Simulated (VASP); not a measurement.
## Lattice of CuAu3 across functionals and dispersion corrections

How close do the usual functionals, with and without dispersion, come to the cell of CuAu3? The levels: PBEsol, LDA, PBE, r2SCAN and PBEsol + D3(BJ). The start is a cell from a database of measured crystal structures.

Main program and level: VASP 6.6.1; PBEsol; plane waves and PAW (Cu, Au), in the first sound run; inputs show where later runs differ.

### Step 1. Set-up

Before any relaxation, the start is as follows. It takes space group Pm-3m (No. 221, cubic). The conventional cell has a = 3.980 Å, b = 3.980 Å, c = 3.980 Å, α = 90.00°, β = 90.00°, γ = 90.00°. Cu has 12 Au at 2.81 Å nearest. Nearest to Au lie 4 Cu at 2.81 Å and 8 Au at 2.81 Å. Farther neighbours are not listed.

### Step 2. Relaxation with PBEsol

Properties are meant for the cell that this level of theory prefers, so cell and atoms are relaxed first (ISIF = 3) until forces and stress are small; EDIFFG sets the threshold. PBEsol restores the gradient expansion of exchange and is tuned for the cells of solids.

The input, INCAR:

```
SYSTEM = CuAu3
PREC = Accurate
ENCUT = 520
EDIFF = 1E-06
NELM = 100
ISMEAR = -1
SIGMA = 0.05
LREAL = .FALSE.
ALGO = Normal
GGA = PS
NBANDS = 28
LASPH = .TRUE.
LORBIT = 11
LWAVE = .FALSE.
LCHARG = .FALSE.
KPAR = 2
IBRION = 2
NSW = 60
ISIF = 3
EDIFFG = -0.01
```

The input, POSCAR:

```
CuAu3
1.0
    3.9800000000      0.0000000000      0.0000000000
    0.0000000000      3.9800000000      0.0000000000
    0.0000000000      0.0000000000      3.9800000000
Cu Au
1 3
Direct
    0.0000000000      0.0000000000      0.0000000000
    0.0000000000      0.5000000000      0.5000000000
    0.5000000000      0.0000000000      0.5000000000
    0.5000000000      0.5000000000      0.0000000000
```

The input, KPOINTS:

```
Automatic mesh
0
Gamma
5 5 5
0 0 0
```

The projector-augmented-wave data sets are Cu and Au (PBE family, release 64).

Command:

```
mpirun -np 2 vasp_std
```

Output:

```text
[banner, memory and clock lines left out]
running    2 mpi-ranks, on    1 nodes
 distrk:  each k-point on    1 cores,    2 groups
 distr:  one band on    1 cores,    1 groups

 POSCAR found type information on POSCAR CuAu
 POSCAR found :  2 types and       4 ions
|                                                                             |
|               ----> ADVICE to this user running VASP <----                  |
|                                                                             |
|     You enforced a specific xc type in the INCAR file but a different       |
|     [... a line on the potential file left out ...]
|     I HOPE YOU KNOW WHAT YOU ARE DOING!                                     |
|                                                                             |

 LDA part: xc-table for (Slater+PW92), standard interpolation
 POSCAR, INCAR and KPOINTS ok, starting setup
 FFT: planning ... GRIDC
 FFT: planning ... GRID_SOFT
 FFT: planning ... GRID
 WAVECAR not read
 entering main loop
       N       E                     dE             d eps       ncg     rms          rms(c)
DAV:   1     0.371635243641E+03    0.37164E+03   -0.21845E+04   576   0.196E+03
DAV:   2     0.990006734276E+01   -0.36174E+03   -0.34245E+03   596   0.416E+02
DAV:   3    -0.172818666771E+02   -0.27182E+02   -0.26012E+02   652   0.114E+02
DAV:   4    -0.178942657759E+02   -0.61240E+00   -0.61042E+00   636   0.161E+01
DAV:   5    -0.179101142457E+02   -0.15848E-01   -0.15846E-01   712   0.272E+00    0.186E+01
DAV:   6    -0.165421604727E+02    0.13680E+01   -0.10595E+01   756   0.620E+01    0.959E+00
DAV:   7    -0.165093772600E+02    0.32783E-01   -0.48603E+00   668   0.972E+01    0.121E+01
DAV:   8    -0.160974601180E+02    0.41192E+00   -0.64700E+00   768   0.305E+01    0.432E+00
DAV:   9    -0.160923677041E+02    0.50924E-02   -0.39510E-01   696   0.178E+01    0.111E+00
DAV:  10    -0.160735760076E+02    0.18792E-01   -0.13833E-01   628   0.876E+00    0.185E-01
DAV:  11    -0.160734901219E+02    0.85886E-04   -0.38120E-03   860   0.905E-01    0.930E-02
DAV:  12    -0.160733982943E+02    0.91828E-04   -0.24019E-04   836   0.395E-01    0.364E-02
DAV:  13    -0.160733854132E+02    0.12881E-04   -0.72006E-05   844   0.202E-01    0.300E-03
DAV:  14    -0.160733856390E+02   -0.22582E-06   -0.26429E-06   468   0.137E-02
   1 F= -.16073386E+02 E0= -.16058082E+02  d E =-.160734E+02
 curvature:   0.00 expect dE= 0.000E+00 dE for cont linesearch  0.000E+00
 trial: gam= 0.00000 g(F)=  0.000E+00 g(S)=  0.240E-02 ort = 0.000E+00 (trialstep = 0.100E+01)
 search vector abs. value=  0.240E-02
 bond charge predicted
       N       E                     dE             d eps       ncg     rms          rms(c)
DAV:   1    -0.161276737019E+02   -0.54288E-01   -0.90222E-01   716   0.119E+01    0.162E+00
DAV:   2    -0.160856212359E+02    0.42052E-01   -0.32341E-01   704   0.116E+01    0.714E-01
DAV:   3    -0.160778780269E+02    0.77432E-02   -0.14538E-01   684   0.115E+01    0.830E-01
DAV:   4    -0.160733131700E+02    0.45649E-02   -0.18785E-02   732   0.343E+00    0.362E-01
DAV:   5    -0.160730257584E+02    0.28741E-03   -0.15180E-03   832   0.755E-01    0.384E-02
DAV:   6    -0.160730155770E+02    0.10181E-04   -0.14604E-04   848   0.155E-01    0.145E-02
DAV:   7    -0.160730167511E+02   -0.11742E-05   -0.24286E-06   484   0.130E-02    0.403E-03
DAV:   8    -0.160730163979E+02    0.35326E-06   -0.24597E-07   316   0.675E-03
   2 F= -.16073016E+02 E0= -.16057789E+02  d E =0.369241E-03
 trial-energy change:    0.000369  1 .order    0.000383   -0.002396    0.003163
 step:   0.4348(harm=  0.4311)  dis= 0.00000  next Energy=   -16.073908 (dE=-0.522E-03)
 bond charge predicted
       N       E                     dE             d eps       ncg     rms          rms(c)
DAV:   1    -0.160913239914E+02   -0.18307E-01   -0.28941E-01   716   0.679E+00    0.906E-01
DAV:   2    -0.160774793796E+02    0.13845E-01   -0.95937E-02   704   0.638E+00    0.391E-01
DAV:   3    -0.160757257392E+02    0.17536E-02   -0.48204E-02   700   0.576E+00    0.485E-01
DAV:   4    -0.160740627819E+02    0.16630E-02   -0.56957E-03   712   0.215E+00    0.227E-01
DAV:   5    -0.160739350778E+02    0.12770E-03   -0.10887E-03   828   0.807E-01    0.487E-02
DAV:   6    -0.160739135667E+02    0.21511E-04   -0.20010E-04   848   0.341E-01    0.827E-03
DAV:   7    -0.160739136954E+02   -0.12870E-06   -0.27226E-06   492   0.216E-02
   3 F= -.16073914E+02 E0= -.16058629E+02  d E =-.528056E-03
 curvature:  -0.22 expect dE=-0.119E-08 dE for cont linesearch -0.119E-08
 trial: gam= 0.00000 g(F)=  0.284E-68 g(S)=  0.552E-08 ort =-0.364E-05 (trialstep = 0.887E+00)
 search vector abs. value=  0.562E-08
 reached required accuracy - stopping structural energy minimisation
```

Elapsed: 38 s, on 2 MPI ranks of Intel Xeon Platinum 8488C (Sapphire Rapids), shared host; peak memory 0.33 GiB.

Lines that name or quote the potential files are left out of all logs, and their timing lines are given in words.

OUTCAR, selected parts (step 2):

```text
ion  position               nearest neighbor table
   1  0.000  0.000  0.000-   2 2.81   3 2.81   4 2.81   2 2.81   3 2.81   2 2.81   4 2.81   2 2.81
                             3 2.81   4 2.81   3 2.81   4 2.81
   2  0.000  0.500  0.500-   1 2.81   3 2.81   4 2.81   1 2.81   4 2.81   1 2.81   3 2.81   1 2.81
                             3 2.81   4 2.81   4 2.81   3 2.81
   3  0.500  0.000  0.500-   1 2.81   2 2.81   4 2.81   1 2.81   4 2.81   2 2.81   4 2.81   4 2.81
                             1 2.81   2 2.81   1 2.81   2 2.81
   4  0.500  0.500  0.000-   1 2.81   2 2.81   3 2.81   2 2.81   3 2.81   1 2.81   3 2.81   3 2.81
                             1 2.81   2 2.81   2 2.81   1 2.81

  LATTYP: Found a simple cubic cell.
 ALAT       =     3.9800000000

 Subroutine GETGRP returns: Found 48 space group operations
 (whereof 48 operations were pure point group operations)

The static configuration has the point symmetry O_h .

 Found     10 irreducible k-points:

   k-points           NKPTS =     10   k-points in BZ     NKDIM =     10   number of bands    NBANDS=     28

   dimension x,y,z NGX =    30 NGY =   30 NGZ =   30
   dimension x,y,z NGXF=    60 NGYF=   60 NGZF=   60

   ENCUT  =  520.0 eV  38.22 Ry    6.18 a.u.   7.40  7.40  7.40*2*pi/ulx,y,z

   NELECT =      44.0000    total number of electrons

 k-points in reciprocal lattice and weights: Automatic mesh
   0.00000000  0.00000000  0.00000000       0.008
   0.20000000  0.00000000  0.00000000       0.048
   0.40000000  0.00000000  0.00000000       0.048
   0.20000000  0.20000000  0.00000000       0.096
   0.40000000  0.20000000  0.00000000       0.192
   0.40000000  0.40000000  0.00000000       0.096
   0.20000000  0.20000000  0.20000000       0.064
   0.40000000  0.20000000  0.20000000       0.192
   0.40000000  0.40000000  0.20000000       0.192
   0.40000000  0.40000000  0.40000000       0.064

 average (electrostatic) potential at core
       1 -61.3896       2 -64.5388       3 -64.5388       4 -64.5388

 E-fermi :   9.0740

 k-point     1 :       0.0000    0.0000    0.0000
  band No.  band energies     occupation
    ...
     17       7.5483      2.00000
     18       7.5483      2.00000
     19       7.6680      2.00000
     20       7.6680      2.00000
     21       7.6680      2.00000
     22      10.0478      0.00000
     23      10.0478      0.00000
     24      10.0478      0.00000
     25      15.0571      0.00000
     26      15.0571      0.00000
    ...

 k-point     2 :       0.2000    0.0000    0.0000
  band No.  band energies     occupation
    ...
     18       7.3769      2.00000
     19       7.3774      2.00000
     20       7.5490      2.00000
     21       7.6683      2.00000
     22       7.9211      2.00000
     23      11.5208      0.00000
     24      11.5208      0.00000
     25      14.9460      0.00000
     26      15.0578      0.00000
     27      18.2178      0.00000
    ...

 k-point     3 :       0.4000    0.0000    0.0000
  band No.  band energies     occupation
    ...
     18       6.9234      2.00000
     19       7.0564      2.00000
     20       7.2362      2.00000
     21       7.5502      2.00000
     22       7.6689      2.00000
     23      13.9594      0.00000
     24      13.9594      0.00000
     25      14.4389      0.00000
     26      14.7447      0.00000
     27      16.5471      0.00000
    ...

  Total        0.0003904      0.0003904      0.0003904      0.0000000     -0.0000000     -0.0000000
  in kB        0.0099624      0.0099624      0.0099624      0.0000000     -0.0000000     -0.0000000
  external PRESSURE =       0.0099624 kB  Pullay stress =       0.0000000 kB

  energy-cutoff  :      520.00
  volume of cell :       62.79
      direct lattice vectors                 reciprocal lattice vectors
     3.974628957  0.000000000 -0.000000000     0.251595812  0.000000000  0.000000000
     0.000000000  3.974628957  0.000000000    -0.000000000  0.251595812 -0.000000000
    -0.000000000  0.000000000  3.974628957     0.000000000  0.000000000  0.251595812

 POSITION                                       TOTAL-FORCE (eV/Angst)
 -----------------------------------------------------------------------------------
      0.00000      0.00000      0.00000        -0.000000      0.000000      0.000000
     -0.00000      1.98731      1.98731         0.000000     -0.000000      0.000000
      1.98731      0.00000      1.98731         0.000000     -0.000000      0.000000
      1.98731      1.98731     -0.00000        -0.000000      0.000000      0.000000
 -----------------------------------------------------------------------------------
    total drift:                                0.000000      0.000000     -0.000000

  FREE ENERGIE OF THE ION-ELECTRON SYSTEM (eV)
  ---------------------------------------------------
  free  energy   TOTEN  =       -16.0739136954 eV

  energy  without entropy=      -16.0433450369  energy(sigma->0) =      -16.05862937

 reached required accuracy - stopping structural energy minimisation

 total charge
# of ion       s       p       d       tot
------------------------------------------
    1        0.351   0.276   9.246   9.873
    2        0.573   0.410   8.714   9.697
    3        0.573   0.410   8.714   9.697
    4        0.573   0.410   8.714   9.697
--------------------------------------------------
tot          2.070   1.504  35.389  38.963

[... 3 further parts left out ...]
```

The k-mesh is coarse for a metal. The PAW data sets were made with PBE, which is usual practice but a small mismatch for other functionals. The run keeps the 48 symmetry operations of its start, so it cannot find a distortion of lower symmetry.

The steps of the relaxation:

```tsv
step	energy less that of the first step (eV)	largest force (eV/Å)	pressure (GPa)	volume (Å³)
1	0.0000	0.0000	-0.65	63.04
2	0.0004	0.0000	0.87	62.46
3	-0.0005	0.0000	0.00	62.79
```

```tsv
conventional cell, symmetrised	before	after	change
a (Å)	3.980	3.975	-0.1 %
b (Å)	3.980	3.975	-0.1 %
c (Å)	3.980	3.975	-0.1 %
volume (Å³/atom)	15.76	15.70	-0.4 %
```

The relaxed structure:

```xyz
4
Lattice="3.9746 0.0000 0.0000 0.0000 3.9746 0.0000 0.0000 0.0000 3.9746" Properties=species:S:1:pos:R:3 pbc="T T T"
Cu    0.0000    0.0000    0.0000
Au    0.0000    1.9873    1.9873
Au    1.9873    0.0000    1.9873
Au    1.9873    1.9873    0.0000
```

Numbers from this step:

```yaml
electrons: 44
bands: 28
irreducible_k_points: 10
symmetry_operations: 48
free_energy_toten: -16.07 eV
energy_at_zero_smearing: -16.06 eV
fermi_energy: 9.074 eV
pressure: 9.96e-4 GPa
metallic: yes
scf_cycles_over_all_ionic_steps: 29
```

It ends with forces that vanish by symmetry and a pressure of 0.00 GPa. The volume lies -0.4 % from that of the database's start, which holds the thermal and zero-point expansion of its experiment. The conventional cell has a = 3.975 Å.

(Part 1 of 3 ends here.)

[Lines on the potential files, build, host, timing and source positions are cut from VASP's logs without a mark.]

[Logs are printed without paths, hosts, clocks, repeated set-up lines and the standing remarks that a program may print on its own settings, such as how far it seeks lower states.]

[Hosts, paths, dates, database ids (printed as entryN), source tags and the programs' standing remarks are cut or masked in the printed files.]

[A measured line is paired with the nearest computed mode of its activity, which favours agreement.]

[In band tables of VASP the shares of atoms and orbitals are scaled to a sum of 1 inside the atoms' spheres.]
